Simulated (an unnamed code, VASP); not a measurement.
# Cross-check of MgF2 (Sellaite) between VASP and the unnamed code, part 2 of 3

Wanted: the spread between two codes on one cell, functional and k mesh. The cell is taken from a series of runs on this material, whose earlier steps may have relaxed, scaled, displaced or heated it; both programs get it as it stands.

VASP 6.6.1 and the unnamed code.

So far: Starting point; VASP: zone-centre phonons, LDA.

## Step 2: VASP: zone-centre phonons, LDA (continued)

Level of this step: LDA; plane waves and PAW (F, Mg) (VASP).

From OUTCAR (step 2):

```text
ion  position               nearest neighbor table
   1  0.304  0.304  0.000-   6 2.00   6 2.00   5 2.00
   2  0.196  0.804  0.500-   5 2.00   5 2.00   6 2.00
   3  0.696  0.696  0.000-   6 2.00   6 2.00   5 2.00
   4  0.804  0.196  0.500-   5 2.00   5 2.00   6 2.00
   5  0.000  0.000  0.000-   2 2.00   4 2.00   2 2.00   4 2.00   3 2.00   1 2.00   6 3.63   6 3.63
                             6 3.63   6 3.63   6 3.63   6 3.63   6 3.63   6 3.63
   6  0.500  0.500  0.500-   1 2.00   3 2.00   1 2.00   3 2.00   2 2.00   4 2.00   5 3.63   5 3.63
                             5 3.63   5 3.63   5 3.63   5 3.63   5 3.63   5 3.63

  LATTYP: Found a simple tetragonal cell.
 ALAT       =     4.6556192126
 C/A-ratio  =     0.6573916011

 Subroutine GETGRP returns: Found 16 space group operations
 (whereof  8 operations were pure point group operations)

The static configuration has the point symmetry D_2h.
 The point group associated with its full space group is D_4h.

 Found     75 irreducible k-points:

   k-points           NKPTS =     75   k-points in BZ     NKDIM =     75   number of bands    NBANDS=     22

   dimension x,y,z NGX =    40 NGY =   40 NGZ =   24
   dimension x,y,z NGXF=    80 NGYF=   80 NGZF=   48

   ENCUT  =  600.0 eV  44.10 Ry    6.64 a.u.   9.30  9.30  6.11*2*pi/ulx,y,z

   NELECT =      32.0000    total number of electrons

 k-points in reciprocal lattice and weights: Automatic mesh
   0.00000000  0.00000000  0.00000000       0.002
   0.12500000  0.00000000  0.00000000       0.008
   0.25000000  0.00000000  0.00000000       0.008
   0.37500000  0.00000000  0.00000000       0.008
   0.50000000  0.00000000  0.00000000       0.004
   0.12500000  0.12500000  0.00000000       0.008
   0.25000000  0.12500000  0.00000000       0.016
   0.37500000  0.12500000  0.00000000       0.016
   0.50000000  0.12500000  0.00000000       0.008
[...]
2    -0.04261     1.96899     0.00000
    3     0.00000     0.00000     2.05925

 Eigenvectors and eigenvalues of the dynamical matrix
 ----------------------------------------------------

   1 f  =   14.427838 THz    90.652779 2PiTHz  481.260869 cm-1    59.668716 meV
             X         Y         Z           dx          dy          dz
      1.416188  1.416188  0.000000    -0.353553   -0.353553   -0.000000
      0.911621  3.743998  1.530282    -0.353553    0.353553   -0.000000
      3.239431  3.239431  0.000000     0.353553    0.353553    0.000000
      3.743998  0.911621  1.530282     0.353553   -0.353553    0.000000
      0.000000  0.000000  0.000000     0.000000   -0.000000   -0.000000
      2.327810  2.327810  1.530282     0.000000    0.000000   -0.000000

   2 f  =   12.856886 THz    80.782199 2PiTHz  428.859564 cm-1    53.171785 meV
             X         Y         Z           dx          dy          dz
      1.416188  1.416188  0.000000    -0.127269    0.042074    0.000000
      0.911621  3.743998  1.530282     0.350204   -0.328961   -0.000000
      3.239431  3.239431  0.000000    -0.127269    0.042074   -0.000000
      3.743998  0.911621  1.530282     0.350204   -0.328961    0.000000
      0.000000  0.000000  0.000000    -0.500853    0.489761   -0.000000
      2.327810  2.327810  1.530282     0.106340    0.017923    0.000000

   3 f  =   12.856886 THz    80.782199 2PiTHz  428.859564 cm-1    53.171785 meV
             X         Y         Z           dx          dy          dz
      1.416188  1.416188  0.000000    -0.328961   -0.350204   -0.000000
      0.911621  3.743998  1.530282     0.042074    0.127269   -0.000000
      3.239431  3.239431  0.000000    -0.328961   -0.350204    0.000000
      3.743998  0.911621  1.530282     0.042074    0.127269   -0.000000
      0.000000  0.000000  0.000000     0.017923   -0.106340    0.000000
      2.327810  2.327810  1.530282     0.489761    0.500853   -0.000000

   4 f  =   12.097359 THz    76.009950 2PiTHz  403.524470 cm-1    50.030635 meV
             X         Y         Z           dx          dy          dz
      1.416188  1.416188  0.000000    -0.000000   -0.000000   -0.369564
      0.911621  3.743998  1.530282     0.000000   -0.000000    0.369564
      3.239431  3.239431  0.000000    -0.000000   -0.000000   -0.369564
      3.743998  0.911621  1.530282     0.000000   -0.000000    0.369564
      0.000000  0.000000  0.000000     0.000000   -0.000000   -0.476283
      2.327810  2.327810  1.530282    -0.000000    0.000000    0.476283

   5 f  =   11.625294 THz    73.043878 2PiTHz  387.778077 cm-1    48.078332 meV
             X         Y         Z           dx          dy          dz
      1.416188  1.416188  0.000000     0.000000    0.000000   -0.313087
      0.911621  3.743998  1.530282    -0.000000    0.000000   -0.313087
      3.239431  3.239431  0.000000     0.000000    0.000000   -0.313087
      3.743998  0.911621  1.530282    -0.000000    0.000000   -0.313087
      0.000000  0.000000  0.000000    -0.000000    0.000000    0.551319
      2.327810  2.327810  1.530282     0.000000   -0.000000    0.551319

   6 f  =   11.428531 THz    71.807581 2PiTHz  381.214775 cm-1    47.264587 meV
             X         Y         Z           dx          dy          dz
      1.416188  1.416188  0.000000    -0.202973   -0.204479   -0.000000
      0.911621  3.743998  1.530282    -0.002341   -0.024875   -0.000000
      3.239431  3.239431  0.000000    -0.202973   -0.204479    0.000000
      3.743998  0.911621  1.530282    -0.002341   -0.024875    0.000000
      0.000000  0.000000  0.000000     0.617515    0.593107    0.000000
      2.327810  2.327810  1.530282    -0.254145   -0.187193    0.000000

   7 f  =   11.428531 THz    71.807581 2PiTHz  381.214775 cm-1    47.264587 meV
             X         Y         Z           dx          dy          dz
      1.416188  1.416188  0.000000    -0.024875    0.002341    0.000000
      0.911621  3.743998  1.530282    -0.204479    0.202973    0.000000
      3.239431  3.239431  0.000000    -0.024875    0.002341    0.000000
      3.743998  0.911621  1.530282    -0.204479    0.202973   -0.000000
      0.000000  0.000000  0.000000    -0.187193    0.254145   -0.000000
      2.327810  2.327810  1.530282     0.593107   -0.617515   -0.000000

   8 f  =   11.368457 THz    71.430122 2PiTHz  379.210906 cm-1    47.016139 meV
             X         Y         Z           dx          dy          dz
      1.416188  1.416188  0.000000     0.353553    0.353553    0.000000
      0.911621  3.743998  1.530282    -0.353553    0.353553   -0.000000
      3.239431  3.239431  0.000000    -0.353553   -0.353553   -0.000000
      3.743998  0.911621  1.530282     0.353553   -0.353553    0.000000
      0.000000  0.000000  0.000000     0.000000    0.000000   -0.000000
      2.327810  2.327810  1.530282    -0.000000   -0.000000   -0.000000

   9 f  =    8.419830 THz    52.903350 2PiTHz  280.855284 cm-1    34.821602 meV
             X         Y         Z           dx          dy          dz
      1.416188  1.416188  0.000000    -0.000000    0.000000    0.541112
      0.911621  3.743998  1.530282    -0.000000   -0.000000   -0.455190
      3.239431  3.239431  0.000000     0.000000   -0.000000   -0.541112
      3.743998  0.911621  1.530282     0.000000    0.000000    0.455190
      0.000000  0.000000  0.000000    -0.000000    0.000000    0.000000
      2.327810  2.327810  1.530282     0.000000   -0.000000    0.000000

  10 f  =    8.419830 THz    52.903350 2PiTHz  280.855284 cm-1    34.821602 meV
             X         Y         Z           dx          dy          dz
      1.416188  1.416188  0.000000     0.000000   -0.000000    0.455190
      0.911621  3.743998  1.530282     0.000000    0.000000    0.541112
      3.239431  3.239431  0.000000    -0.000000    0.000000   -0.455190
      3.743998  0.911621  1.530282    -0.000000   -0.000000   -0.541112
      0.000000  0.000000  0.000000     0.000000    0.000000   -0.000000
      2.327810  2.327810  1.530282    -0.000000    0.000000   -0.000000

  11 f  =    8.386589 THz    52.694491 2PiTHz  279.746488 cm-1    34.684128 meV
             X         Y         Z           dx          dy          dz
      1.416188  1.416188  0.000000     0.353553   -0.353553   -0.000000
      0.911621  3.743998  1.530282     0.353553    0.353553   -0.000000
      3.239431  3.239431  0.000000    -0.353553    0.353553    0.000000
      3.743998  0.911621  1.530282    -0.353553   -0.353553    0.000000
      0.000000  0.000000  0.000000     0.000000    0.000000    0.000000
      2.327810  2.327810  1.530282     0.000000   -0.000000    0.000000

  12 f  =    7.175242 THz    45.083375 2PiTHz  239.340308 cm-1    29.674403 meV
             X         Y         Z           dx          dy          dz
      1.416188  1.416188  0.000000    -0.186870    0.366512    0.000000
      0.911621  3.743998  1.530282    -0.216490   -0.382464   -0.000000
      3.239431  3.239431  0.000000    -0.186870    0.366512   -0.000000
      3.743998  0.911621  1.530282    -0.216490   -0.382464    0.000000
      0.000000  0.000000  0.000000     0.352974   -0.085837   -0.000000
      2.327810  2.327810  1.530282     0.360880    0.114068    0.000000

  13 f  =    7.175242 THz    45.083375 2PiTHz  239.340308 cm-1    29.674403 meV
             X         Y         Z           dx          dy          dz
      1.416188  1.416188  0.000000     0.382464   -0.216490   -0.000000
      0.911621  3.743998  1.530282    -0.366512   -0.186870   -0.000000
      3.239431  3.239431  0.000000     0.382464   -0.216490    0.000000
      3.743998  0.911621  1.530282    -0.366512   -0.186870    0.000000
      0.000000  0.000000  0.000000    -0.114068    0.360880   -0.000000
      2.327810  2.327810  1.530282     0.085837    0.352974   -0.000000
    [... 43 further lines ...]
      0.000000  0.000000  0.000000     0.000000    0.000000    0.442772
      2.327810  2.327810  1.530282     0.000000    0.000000    0.442772

 MACROSCOPIC STATIC DIELECTRIC TENSOR IONIC CONTRIBUTION
 ------------------------------------------------------
           3.711957     0.000000     0.000000
          -0.000000     3.711957     0.000000
           0.000000     0.000000     2.823672
 ------------------------------------------------------

 ELASTIC MODULI CONTR FROM IONIC RELAXATION (kBar)
 Direction    XX          YY          ZZ          XY          YZ          ZX
 --------------------------------------------------------------------------------
 XX         -42.2633      8.3535    -34.2248      0.0000     -0.0000      0.0000
 YY           8.3535    -42.2633    -34.2248      0.0000     -0.0000     -0.0000
 ZZ         -34.2248    -34.2248    -69.0853      0.0000     -0.0000      0.0000
 XY           0.0000      0.0000      0.0000     -0.0065      0.0000     -0.0000
 YZ          -0.0000     -0.0000     -0.0000      0.0000    -77.1906     -0.0000
 ZX           0.0000     -0.0000      0.0000     -0.0000     -0.0000    -77.1763
 --------------------------------------------------------------------------------

 PIEZOELECTRIC TENSOR IONIC CONTR  for field in x, y, z        (C/m^2)
          XX          YY          ZZ          XY          YZ          ZX
  --------------------------------------------------------------------------------
  x     0.00000     0.00000     0.00000    -0.00000    -0.00000    -0.00000
  y    -0.00000    -0.00000    -0.00000    -0.00000    -0.00000    -0.00000
  z    -0.00000     0.00000     0.00000     0.00000     0.00000    -0.00000
```

(Continued in part 3 of 3.)

[Lines on the potential files, build, host, timing and source positions are cut from VASP's logs without a mark.]

[Logs are printed without paths, hosts, clocks, repeated set-up lines and the standing remarks that a program may print on its own settings, such as how far it seeks lower states.]

[Hosts, paths, dates, database ids (printed as entryN), source tags and the programs' standing remarks are cut or masked in the printed files.]

[VASP runs that did not converge can be left out without a line of their own.]
